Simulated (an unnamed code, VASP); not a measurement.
# Ga2O3: VASP beside the unnamed code, part 2 of 2

One calculation is typed for both programs; each brings its own data sets. How far apart do they land? The structure shown is the end of the unnamed-code relaxation below.

VASP 6.6.1 and the unnamed code.

So far: The structure; the unnamed code: relaxation, PBEsol.

### Step 3. VASP: single point, PBEsol

Level of this step: PBEsol; plane waves and PAW (Ga_d, O) (VASP).

The same cell, functional, mesh and smearing now go to VASP, with its own data sets.

Lines of VASP's logs that name or quote its potential files are left out.

File INCAR:

```
SYSTEM = Ga2O3
PREC = Accurate
ENCUT = 600
EDIFF = 1E-06
NELM = 120
ISMEAR = -1
SIGMA = 0.02
LREAL = .FALSE.
ALGO = Normal
GGA = PS
NBANDS = 54
LORBIT = 11
LWAVE = .FALSE.
LCHARG = .FALSE.
ISIF = 2
LASPH = .TRUE.
GGA_COMPAT = .FALSE.
EFERMI = MIDGAP
KPAR = 2
```

File POSCAR:

```
Ga2O3
1.0
    5.2265989571     -1.4461482419     -0.1540142518
    5.2265989571      1.4461482419     -0.1540142518
   -1.3292923124      0.0000000000      5.9154483720
Ga O
4 6
Direct
    0.1295188164      0.1295188164      0.8312627483
    0.8704811836      0.8704811836      0.1687372517
    0.6503623704      0.6503623704      0.3327943991
    0.3496376296      0.3496376296      0.6672056009
    0.2053305947      0.2053305947      0.1441578344
    0.7946694053      0.7946694053      0.8558421656
    0.1518417040      0.1518417040      0.5348564286
    0.8481582960      0.8481582960      0.4651435714
    0.4768571687      0.4768571687      0.1956675779
    0.5231428313      0.5231428313      0.8043324221
```

File KPOINTS:

```
Automatic mesh
0
Gamma
9 9 5
0 0 0
```

The projector-augmented-wave data sets are Ga_d and O (PBE family, release 64).

Started as:

```console
mpirun -np 2 vasp_std
```

Numbers of over 12 decimals in the logs are rounded to 6 here.

What it wrote:

```text
[banner, memory and clock lines left out]
running    2 mpi-ranks, on    1 nodes
 distrk:  each k-point on    1 cores,    2 groups
 distr:  one band on    1 cores,    1 groups

 POSCAR found type information on POSCAR GaO
 POSCAR found :  2 types and      10 ions
|                                                                             |
|               ----> ADVICE to this user running VASP <----                  |
|                                                                             |
|     You enforced a specific xc type in the INCAR file but a different       |
|     [... a line on the potential file left out ...]
|     I HOPE YOU KNOW WHAT YOU ARE DOING!                                     |
|                                                                             |

 LDA part: xc-table for (Slater+PW92), standard interpolation
 POSCAR, INCAR and KPOINTS ok, starting setup
 FFT: planning ... GRIDC
 FFT: planning ... GRID_SOFT
 FFT: planning ... GRID
 WAVECAR not read
 entering main loop
       N       E                     dE             d eps       ncg     rms          rms(c)
DAV:   1     0.127876264310E+04    0.12788E+04   -0.43508E+04 15124   0.342E+03
DAV:   2     0.216169016649E+03   -0.10626E+04   -0.10006E+04 12492   0.880E+02
DAV:   3    -0.484751595465E+02   -0.26464E+03   -0.25750E+03 14244   0.284E+02
DAV:   4    -0.697335770042E+02   -0.21258E+02   -0.21034E+02 15222   0.864E+01
DAV:   5    -0.705131089129E+02   -0.77953E+00   -0.77790E+00 16574   0.171E+01    0.164E+01
DAV:   6    -0.623907785718E+02    0.81223E+01   -0.24740E+01 23378   0.668E+01    0.440E+00
DAV:   7    -0.625207042029E+02   -0.12993E+00   -0.37804E+00 13714   0.102E+01    0.329E+00
DAV:   8    -0.624523619264E+02    0.68342E-01   -0.48954E-01 19228   0.727E+00    0.105E+00
DAV:   9    -0.624222079487E+02    0.30154E-01   -0.98897E-02 20410   0.471E+00    0.351E-01
DAV:  10    -0.624217397514E+02    0.46820E-03   -0.27482E-02 18898   0.146E+00    0.126E-01
DAV:  11    -0.624218689890E+02   -0.12924E-03   -0.35315E-03 16856   0.767E-01    0.679E-02
DAV:  12    -0.624219235446E+02   -0.54556E-04   -0.81709E-04 17180   0.287E-01    0.222E-02
DAV:  13    -0.624219269166E+02   -0.33720E-05   -0.99826E-05 16742   0.133E-01    0.681E-03
DAV:  14    -0.624219279487E+02   -0.10321E-05   -0.26871E-05 15054   0.823E-02    0.318E-03
DAV:  15    -0.624219284986E+02   -0.54986E-06   -0.66374E-06 13068   0.370E-02
   1 F= -.62421928E+02 E0= -.62421928E+02  d E =0.000000E+00
```

Hardware: 2 MPI ranks of Intel Xeon Platinum 8488C (Sapphire Rapids), shared host.

OUTCAR, selected parts (step 3):

```text
ion  position               nearest neighbor table
   1  0.130  0.130  0.831-  10 1.81  10 1.81   5 1.87   7 1.87   6 2.23   6 2.23   4 2.72
   2  0.870  0.870  0.169-   9 1.81   9 1.81   6 1.87   8 1.87   5 2.23   5 2.23   3 2.72
   3  0.650  0.650  0.333-   9 1.80   7 1.89   7 1.89   5 2.01   5 2.01   8 2.02   2 2.72   4 2.91
                             4 2.91
   4  0.350  0.350  0.667-  10 1.80   8 1.89   8 1.89   6 2.01   6 2.01   7 2.02   1 2.72   3 2.91
                             3 2.91
   5  0.205  0.205  0.144-   1 1.87   3 2.01   3 2.01   2 2.23   2 2.23
   6  0.795  0.795  0.856-   2 1.87   4 2.01   4 2.01   1 2.23   1 2.23
   7  0.152  0.152  0.535-   1 1.87   3 1.89   3 1.89   4 2.02
   8  0.848  0.848  0.465-   2 1.87   4 1.89   4 1.89   3 2.02
   9  0.477  0.477  0.196-   3 1.80   2 1.81   2 1.81
  10  0.523  0.523  0.804-   4 1.80   1 1.81   1 1.81

  LATTYP: Found a base centered monoclinic cell.
 ALAT       =    10.4577353281
 B/A-ratio  =     0.2765700597
 C/A-ratio  =     0.5797589104
 COS(beta)  =    -0.2478907129

 Subroutine GETGRP returns: Found  4 space group operations
 (whereof  4 operations were pure point group operations)

The static configuration has the point symmetry C_2h.

 Found    115 irreducible k-points:

   k-points           NKPTS =    115   k-points in BZ     NKDIM =    115   number of bands    NBANDS=     54

   dimension x,y,z NGX =    48 NGY =   48 NGZ =   48
   dimension x,y,z NGXF=    96 NGYF=   96 NGZF=   96

   ENCUT  =  600.0 eV  44.10 Ry    6.64 a.u.  10.84 10.84 12.11*2*pi/ulx,y,z

   NELECT =      88.0000    total number of electrons

 k-points in reciprocal lattice and weights: Automatic mesh
   0.00000000  0.00000000  0.00000000       0.002
   0.11111111  0.00000000  0.00000000       0.010
   0.22222222  0.00000000  0.00000000       0.010
   0.33333333  0.00000000  0.00000000       0.010
   0.44444444  0.00000000  0.00000000       0.010
   0.11111111  0.11111111  0.00000000       0.005
   0.22222222  0.11111111  0.00000000       0.010
   0.33333333  0.11111111  0.00000000       0.010
   0.44444444  0.11111111 -0.00000000       0.010
[...]
-0.11111111 -0.22222222  0.40000000       0.010
  -0.11111111 -0.11111111  0.40000000       0.005

 average (electrostatic) potential at core
       1 -62.2204       2 -62.2204       3 -62.2508       4 -62.2508       5 -68.3736
       6 -68.3736       7 -68.2778       8 -68.2778       9 -67.9922      10 -67.9922

 E-fermi :   7.2914

 k-point     1 :       0.0000    0.0000    0.0000
  band No.  band energies     occupation
    ...
     40       4.7655      2.00000
     41       4.7805      2.00000
     42       4.8089      2.00000
     43       5.1578      2.00000
     44       5.6769      2.00000
     45       8.9004      0.00000
     46      12.0951      0.00000
     47      13.1543      0.00000
     48      13.4973      0.00000
     49      13.5429      0.00000
    ...

 k-point     2 :       0.1111    0.0000    0.0000
  band No.  band energies     occupation
    ...
     40       4.4895      2.00000
     41       4.5445      2.00000
     42       4.9274      2.00000
     43       5.1464      2.00000
     44       5.6595      2.00000
     45       9.6372      0.00000
     46      12.4352      0.00000
     47      13.5890      0.00000
     48      13.7704      0.00000
     49      14.0858      0.00000
    ...

 k-point     3 :       0.2222    0.0000    0.0000
  band No.  band energies     occupation
    ...
     40       4.3391      2.00000
     41       4.5919      2.00000
     42       4.8395      2.00000
     43       4.9811      2.00000
     44       5.5897      2.00000
     45      11.0905      0.00000
     46      13.1056      0.00000
     47      13.2059      0.00000
     48      14.6134      0.00000
     49      15.1409      0.00000
    ...

  Total       16.8303224     16.9335740     16.8243696      0.0000000      0.0000000      0.0107785
  in kB      303.5559349    305.4182068    303.4485677      0.0000000      0.0000000      0.1944035
  external PRESSURE =     304.1409031 kB  Pullay stress =       0.0000000 kB

  energy-cutoff  :      600.00
  volume of cell :       88.83
      direct lattice vectors                 reciprocal lattice vectors
     5.226598957 -1.446148242 -0.154014252     0.096302196 -0.345746021  0.021640586
     5.226598957  1.446148242 -0.154014252     0.096302196  0.345746021  0.021640586
    -1.329292312  0.000000000  5.915448372     0.005014636  0.000000000  0.170175759

 POSITION                                       TOTAL-FORCE (eV/Angst)
 -----------------------------------------------------------------------------------
      0.24889      0.00000      4.87740        -0.056654      0.000000     -0.011702
      8.87501      0.00000      0.73002         0.056654      0.000000      0.011702
      6.35599      0.00000      1.76830        -0.068729      0.000000     -0.015957
      2.76792      0.00000      3.83912         0.068729      0.000000      0.015957
      1.95473      0.00000      0.78951         0.008895      0.000000     -0.013040
      7.16917      0.00000      4.81791        -0.008895      0.000000      0.013040
      0.87625      0.00000      3.11714        -0.015409      0.000000      0.010063
      8.24765      0.00000      2.49028         0.015409      0.000000     -0.010063
      4.72458      0.00000      1.01058         0.003457      0.000000      0.004421
      4.39932      0.00000      4.59684        -0.003457      0.000000     -0.004421
 -----------------------------------------------------------------------------------
    total drift:                                0.000000      0.000000      0.000000

  FREE ENERGIE OF THE ION-ELECTRON SYSTEM (eV)
  ---------------------------------------------------
  free  energy   TOTEN  =       -62.4219284986 eV

  energy  without entropy=      -62.4219284986  energy(sigma->0) =      -62.42192850

 total charge
# of ion       s       p       d       tot
------------------------------------------
    1        0.714   0.902  10.364  11.980
    2        0.714   0.902  10.364  11.980
    3        0.697   0.868  10.362  11.927
    4        0.697   0.868  10.362  11.927
    5        1.555   3.527   0.000   5.082
    6        1.555   3.527   0.000   5.082
    7        1.553   3.581   0.000   5.135
    8        1.553   3.581   0.000   5.135
    9        1.543   3.613   0.000   5.155
   10        1.543   3.613   0.000   5.155
--------------------------------------------------
tot         12.124  24.983  41.451  78.557

[... 3 further parts left out ...]
```

The run ends at a pressure of 30.41 GPa, with forces up to 0.071 eV/Å.

### Step 4. Differences

Known differences besides the potentials themselves: the unnamed code makes its cores anew for this functional, VASP keeps those of its PBE data sets; the unnamed code's pressure holds a Pulay correction, VASP's none. Total energies have different zeros and are not compared.

The two programs side by side:

```
              quantity  unnamed  VASP  difference
        pressure (GPa)   30.01  30.41       -0.41
gap on the k mesh (eV)   3.228  3.218      +0.010
```

Forces (eV/Å; atoms numbered as in POSCAR):

```
atom       unnamed x, y, z           VASP x, y, z
 Ga1   0.001, 0.000, 0.000  -0.057, 0.000, -0.012
 Ga2  -0.001, 0.000, 0.000    0.057, 0.000, 0.012
 Ga3  0.000, 0.000, -0.001  -0.069, 0.000, -0.016
 Ga4   0.000, 0.000, 0.001    0.069, 0.000, 0.016
  O5   0.000, 0.000, 0.000   0.009, 0.000, -0.013
  O6   0.000, 0.000, 0.000   -0.009, 0.000, 0.013
  O7   0.000, 0.000, 0.000   -0.015, 0.000, 0.010
  O8   0.000, 0.000, 0.000   0.015, 0.000, -0.010
  O9   0.000, 0.000, 0.000    0.003, 0.000, 0.004
 O10   0.000, 0.000, 0.000  -0.003, 0.000, -0.004
```

The forces differ by 25 meV/Å r.m.s., where the r.m.s. force is 0.000 eV/Å in the unnamed code and 0.024 eV/Å in VASP: the atoms lie near their places of rest in the unnamed code, so a percentage would say little (all taken over all components). A gap on the mesh is an upper bound, since the band edges may lie between its points.

### Step 5. Outcome

```yaml
r_m_s_force_difference_single_point_pbesol: 25 meV/Å
```

The r.m.s. force difference is 25 meV/Å (single point, PBEsol), beyond the 12 meV/Å picked in this series as the mark of a large difference. What causes the difference of the single point, PBEsol pair stays open here. Such differences can come from data sets, numerical settings and the points named under the comparisons, not from the functional's error against experiment.

[Lines on the potential files, build, host, timing and source positions are cut from VASP's logs without a mark.]

[Logs are printed without paths, hosts, clocks, repeated set-up lines and the standing remarks that a program may print on its own settings, such as how far it seeks lower states.]

[Hosts, paths, dates, database ids (printed as entryN), source tags and the programs' standing remarks are cut or masked in the printed files.]

[VASP runs that did not converge can be left out without a line of their own.]
